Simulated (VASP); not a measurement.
# VS2: X-ray absorption with a core hole, part 3 of 3

What does the core hole do to the absorption edge in VS2? The cell has space group P-3m1, a computed entry that need not be the common form of this compound. The start is a computed cell from the Materials Project.

VASP 6.6.1, plane waves and PAW; the level of theory is named at each step.

Still holding for the runs below: The magnetic state follows from one typed start and may not be the lowest. The k-mesh is coarse for a metal.

So far. Step 3 (K edge, Wyckoff site S d, full hole, excited electron …): The smoothed xx curve reaches a tenth of its top at about 2410 eV.

### Step 4. K edge, Wyckoff site S d, no hole

This step: supercell core-hole method, LDA, no hole, spin-polarised from an antiferromagnetic start; plane waves and PAW (S, V_sv, S) (VASP 6.6.1).

With CLZ = 0 the final states feel no hole, which shows what the hole does. NBANDS covers the range above the edge.

The input, INCAR:

```
SYSTEM = VS2
PREC = Accurate
ENCUT = 400
EDIFF = 1E-06
NELM = 100
ISMEAR = 0
SIGMA = 0.05
LREAL = .FALSE.
ALGO = Normal
GGA = CA
NBANDS = 176
ISPIN = 2
MAGMOM = 0 2 2 -2 -2 0 0 0 0 0 0 0
LASPH = .TRUE.
LMAXMIX = 4
LWAVE = .FALSE.
LCHARG = .FALSE.
KPAR = 4
ICORELEVEL = 2
CLNT = 1
CLN = 1
CLL = 0
CLZ = 0
CH_LSPEC = .TRUE.
CH_NEDOS = 1500
CH_SIGMA = 1
```

The input, POSCAR:

```
VS2
1.0
    3.2696652274      5.6632262978      0.0000000000
    6.5393304550      0.0000000000      0.0000000000
   -3.2696652275      0.0000000000     -5.9330717700
S V S
1 4 7
Direct
    0.3333333334      0.7136449983      0.7606233300
    0.0000000000      0.0000000000      0.0000000000
    0.5000000000      0.0000000000      0.0000000000
    0.5000000000      0.5000000000      0.0000000000
    0.0000000000      0.5000000000      0.0000000000
    0.8333333334      0.7136449983      0.7606233300
    0.8333333334      0.2136449983      0.7606233300
    0.3333333334      0.2136449983      0.7606233300
    0.1666666667      0.7863550017      0.2393766700
    0.6666666666      0.7863550017      0.2393766700
    0.6666666666      0.2863550017      0.2393766700
    0.1666666667      0.2863550017      0.2393766700
```

The input, KPOINTS:

```
Automatic mesh
0
Gamma
4 4 3
0 0 0
```

The projector-augmented-wave data sets are S, V_sv and S (PBE family, release 64).

Run with:

```sh
> mpirun -np 8 vasp_std
```

Output:

```text
[banner, memory and clock lines left out]
running    8 mpi-ranks, on    1 nodes
 distrk:  each k-point on    2 cores,    4 groups
 distr:  one band on    1 cores,    2 groups

 POSCAR found type information on POSCAR S V S
 POSCAR found :  3 types and      12 ions
 [... a notice as in an earlier step ...]

 [... a notice as in an earlier step ...]

 LDA part: xc-table for (Slater(with rela. corr.)+CA(PZ))
 , standard interpolation
 [... a notice as in an earlier step ...]

 POSCAR, INCAR and KPOINTS ok, starting setup
 FFT: planning ... GRIDC
 FFT: planning ... GRID_SOFT
 FFT: planning ... GRID
 WAVECAR not read
 entering main loop
       N       E                     dE             d eps       ncg     rms          rms(c)
DAV:   1     0.100852677487E+04    0.10085E+04   -0.34570E+04 18560   0.456E+02
DAV:   2    -0.317573244180E+02   -0.10403E+04   -0.96636E+03 20120   0.184E+02
DAV:   3    -0.100877586150E+03   -0.69120E+02   -0.66836E+02 21336   0.536E+01
DAV:   4    -0.101756993232E+03   -0.87941E+00   -0.87807E+00 20656   0.613E+00
DAV:   5    -0.101763333228E+03   -0.63400E-02   -0.63396E-02 21312   0.538E-01    0.510E+01
DAV:   6    -0.110679550319E+03   -0.89162E+01   -0.22618E+01 20648   0.247E+01    0.530E+01
DAV:   7    -0.936973648499E+02    0.16982E+02   -0.78050E+01 20760   0.272E+01    0.241E+01
DAV:   8    -0.886800143010E+02    0.50174E+01   -0.17046E+00 20528   0.552E+00    0.919E+00
DAV:   9    -0.882407326643E+02    0.43928E+00   -0.35439E-01 22032   0.178E+00    0.314E+00
DAV:  10    -0.882105250870E+02    0.30208E-01   -0.52664E-02 22544   0.622E-01    0.148E+00
DAV:  11    -0.882111425082E+02   -0.61742E-03   -0.53367E-02 20224   0.604E-01    0.147E+00
DAV:  12    -0.881987815603E+02    0.12361E-01   -0.54021E-02 20240   0.473E-01    0.582E-01
DAV:  13    -0.881978349611E+02    0.94660E-03   -0.33419E-03 20376   0.196E-01    0.247E-01
DAV:  14    -0.881982078800E+02   -0.37292E-03   -0.32598E-03 20480   0.140E-01    0.320E-01
DAV:  15    -0.881975752507E+02    0.63263E-03   -0.22275E-03 20400   0.106E-01    0.818E-02
DAV:  16    -0.881975540209E+02    0.21230E-04   -0.80866E-05 21432   0.274E-02    0.344E-02
DAV:  17    -0.881975593736E+02   -0.53527E-05   -0.64442E-05 20184   0.226E-02    0.373E-02
DAV:  18    -0.881975524089E+02    0.69647E-05   -0.30530E-05 19688   0.155E-02    0.133E-02
DAV:  19    -0.881975509642E+02    0.14447E-05   -0.22535E-06 18992   0.597E-03    0.411E-03
DAV:  20    -0.881975510633E+02   -0.99153E-07   -0.22229E-07 10488   0.104E-03
   1 F= -.88197551E+02 E0= -.88187529E+02  d E =-.200443E-01  mag=     0.0008
 Starting Core_Hole_Spec
 Ending Core_Hole_Spec
```

Wall time 4 min (8 MPI ranks of AMD EPYC 9R45, shared host); peak memory 4.2 GiB.

OUTCAR, selected parts (step 4):

```text
The static configuration has the point symmetry C_1h.

 Found     26 irreducible k-points:

   NELECT =     100.0000    total number of electrons

 the core state eigenenergies are
   1-  1s  -2393.9134  2s   -200.0203  2p   -144.7898
   2-  1s  -5353.9832  2s   -592.4257  2p   -492.9246
   3-  1s  -5353.9832  2s   -592.4257  2p   -492.9246
   4-  1s  -5353.9832  2s   -592.4257  2p   -492.9246
   5-  1s  -5353.9831  2s   -592.4257  2p   -492.9246
   6-  1s  -2393.9134  2s   -200.0203  2p   -144.7898
   7-  1s  -2393.9134  2s   -200.0203  2p   -144.7898
   8-  1s  -2393.9135  2s   -200.0203  2p   -144.7898
   9-  1s  -2393.9134  2s   -200.0203  2p   -144.7898
  10-  1s  -2393.9135  2s   -200.0203  2p   -144.7898
  11-  1s  -2393.9134  2s   -200.0203  2p   -144.7898
  12-  1s  -2393.9134  2s   -200.0203  2p   -144.7898

 E-fermi :   5.4446

 spin component 1
 k-point     1 :       0.0000    0.0000    0.0000
  band No.  band energies     occupation
    ...
     47       4.6540      1.00000
     48       4.8325      1.00000
     49       4.9572      1.00000
     50       5.2000      1.00000
     51       5.2038      1.00000
     52       5.5006      0.05638
     53       5.6599      0.00000
     54       5.6609      0.00000
     55       6.1441      0.00000
     56       6.1445      0.00000
    ...

 k-point     2 :       0.2500    0.0000    0.0000
  band No.  band energies     occupation
    ...
     48       4.9561      1.00000
     49       5.0163      1.00000
     50       5.2863      1.00000
     51       5.2890      0.99999
     52       5.3389      0.99859
     53       6.0539      0.00000
     54       6.1530      0.00000
     55       6.2074      0.00000
     56       6.2077      0.00000
     57       6.2174      0.00000
    ...

 k-point     3 :       0.5000    0.0000    0.0000
  band No.  band energies     occupation
    ...
     46       4.0135      1.00000
     47       4.3704      1.00000
     48       4.3704      1.00000
     49       5.1577      1.00000
     50       5.1577      1.00000
     51       5.8351      0.00000
     52       5.8351      0.00000
     53       6.0601      0.00000
     54       6.0601      0.00000
     55       6.3416      0.00000
    ...

 k-point     4 :      -0.0000    0.2500   -0.0000
  band No.  band energies     occupation
    ...
     46       4.0533      1.00000
     47       4.5543      1.00000
     48       4.5996      1.00000
     49       4.9587      1.00000
     50       5.2593      1.00000
     51       5.4448      0.49713
     52       5.5598      0.00056
     53       6.1297      0.00000
     54       6.1593      0.00000
     55       6.1801      0.00000
    ...

  Total      -15.0472545    -14.9338031     -6.3231440      0.1410809      0.0781299     -0.1053223
  in kB     -109.7213261   -108.8940626    -46.1069984      1.0287314      0.5697067     -0.7679873
  external PRESSURE =     -88.2407957 kB  Pullay stress =       0.0000000 kB

 POSITION                                       TOTAL-FORCE (eV/Angst)
 -----------------------------------------------------------------------------------
      3.26967      1.88774     -4.51283        -0.009947      0.005767     -0.188464
      0.00000      0.00000      0.00000        -0.000000     -0.000000     -0.000000
      1.63483      2.83161      0.00000         0.000000     -0.000000     -0.000000
      4.90450      2.83161      0.00000        -0.000000      0.000000      0.000000
      3.26967      0.00000      0.00000         0.000000      0.000000      0.000000
      4.90450      4.71936     -4.51283        -0.009938      0.005761     -0.188458
      1.63483      4.71936     -4.51283        -0.009948      0.005756     -0.188461
     -0.00000      1.88774     -4.51283        -0.009939      0.005773     -0.188461
      4.90450      0.94387     -1.42024         0.009948     -0.005756      0.188461
      6.53933      3.77548     -1.42024         0.009939     -0.005773      0.188461
      3.26967      3.77548     -1.42024         0.009947     -0.005767      0.188464
      1.63483      0.94387     -1.42024         0.009938     -0.005761      0.188458
 -----------------------------------------------------------------------------------
    total drift:                               -0.000000     -0.000000      0.000000

  FREE ENERGIE OF THE ION-ELECTRON SYSTEM (eV)
  ---------------------------------------------------
  free  energy   TOTEN  =       -88.1975510633 eV

  energy  without entropy=      -88.1775067978  energy(sigma->0) =      -88.18752893

[... 8 parts as in an earlier step ...]

[... 8 further parts left out ...]
```

This step gave:

| Quantity | Value |
| --- | --- |
| free energy (TOTEN) | -88.1976 eV |
| energy at zero smearing | -88.1875 eV |
| Fermi energy | 5.445 eV |
| pressure | -8.824 GPa |
| moment of the cell, from the last line of the log | 0 μB |

Smoothed further by a Gaussian, to a width of roughly 2 to 2.4 eV in all; heights scale with one over the cell volume; the energy axis is the program's own, and the fall at its high end is where NBANDS ends. The imaginary dielectric function times 10^5 by photon energy; read off at these points:

```
photon energy (eV)       xx       yy       zz
            2407.0   1.2e-5   1.1e-5   1.2e-5
            2408.0   4.6e-4   4.6e-4   4.4e-4
            2409.0  0.00968  0.00965  0.00814
            2410.0   0.0859   0.0858   0.0629
            2411.0    0.334    0.333    0.219
            2412.0    0.626    0.626    0.386
            2413.0    0.757    0.757    0.473
            2413.7    0.801    0.801    0.541
            2414.0    0.790    0.790    0.561
            2414.2    0.768    0.767    0.565
            2415.0    0.528    0.528    0.457
            2416.0    0.172    0.172    0.199
            2417.0   0.0615   0.0618    0.129
            2418.0    0.125    0.124    0.250
            2419.0    0.256    0.256    0.419
            2420.0    0.397    0.398    0.552
            2421.0    0.517    0.517    0.609
            2421.5    0.566    0.565    0.614
            2422.0    0.604    0.603    0.608
            2423.0    0.630    0.632    0.558
            2424.0    0.578    0.575    0.457
            2425.0    0.481    0.480    0.366
            2426.0    0.407    0.411    0.323
            2427.0    0.347    0.346    0.325
            2428.0    0.301    0.301    0.353
            2429.0    0.312    0.311    0.394
            2430.0    0.354    0.352    0.402
            2431.0    0.390    0.396    0.384
            2432.0    0.425    0.426    0.404
            2433.0    0.446    0.440    0.415
            2434.0    0.460    0.461    0.404
            2434.4    0.462    0.465    0.402
            2435.0    0.456    0.458    0.400
            2436.0    0.412    0.411    0.379
            2437.0    0.335    0.339    0.344
            2438.0    0.293    0.294    0.322
            2439.0    0.313    0.305    0.311
            2440.0    0.347    0.343    0.290
            2441.0    0.340    0.343    0.250
            2442.0    0.238    0.242    0.182
            2443.0    0.106    0.107   0.0921
            2444.0   0.0270   0.0278   0.0264
            2445.0  0.00338  0.00370  0.00364
            2446.0   1.9e-4   2.3e-4   2.2e-4
            2447.0   4.8e-6   6.5e-6   6.5e-6
```

The smoothed xx curve reaches a tenth of its top at about 2410 eV.

### Step 5. Summary

This step: supercell core-hole method, LDA; plane waves and PAW (VASP 6.6.1).

Derived from the runs above.

Core-hole runs:

```
site                              hole  cost (core minutes)
 S d  full hole, excited electron kept                43.35
 S d                           no hole                31.61
```

### Step 6. Outcome

| Property | Result |
| --- | --- |
| K edge of S d, full hole, excited electron kept | xx reaches a tenth of its top at 2409.8 eV on the program's axis; share within the next 5 eV of the next 20 eV: 27 % |
| K edge of S d, no hole | xx reaches a tenth of its top at 2410.0 eV on the program's axis; share within the next 5 eV of the next 20 eV: 34 % |

**Reading.** The S K edge, for light polarised along x, reaches a tenth of its top at 2409.8 eV on the program's axis. That mark passes over any weaker pre-edge, and only dipole transitions enter. With the full hole, excited electron kept the cell's moment goes from 0.0 to -1.6 μB, so that run has left the magnetic state of the cell without a hole, and differences of the spectra hold that change too. The electron from the core stays in the cell and fills some of the lowest empty states. Whether the program still counts those as final states wasn't checked, so features at and just under the onset are in doubt. Share of the first 20 eV of absorption that lies within 5 eV of the onset: 34 % with no hole and 27 % with full hole, excited electron kept. One site of the element was run (Wyckoff letter d). With 12 atoms and a 4×4×3 mesh the peak shapes still carry the imprint of the mesh, and the holes are close enough to feel one another. The fall at the high end is where NBANDS ends. The other core electrons stay frozen, so neither the program's energy axis nor the change of TOTEN is an excitation energy; spectra are aligned at the onset when set beside measurement. The given cell is kept, although it stands at -8.8 GPa at LDA and ENCUT = 400 eV, which holds the mismatch of the given cell with this functional and any basis-set error. The atoms weren't relaxed and carry forces of up to 0.19 eV/Å at LDA in the cell without a hole, so the numbers belong to the given coordinates, and a relaxation would change them. All of it rests on one antiferromagnetic start, which may not be the order of the real compound. Not tabulated here, as repeats of values shown or as unfit to read for their mesh, reference level or band range: core levels (K edge).

[Lines on the potential files, build, host, timing and source positions are cut from VASP's logs without a mark.]

[Logs are printed without paths, hosts, clocks, repeated set-up lines and the standing remarks that a program may print on its own settings, such as how far it seeks lower states.]

[Hosts, paths, dates, database ids (printed as entryN), source tags and the programs' standing remarks are cut or masked in the printed files.]
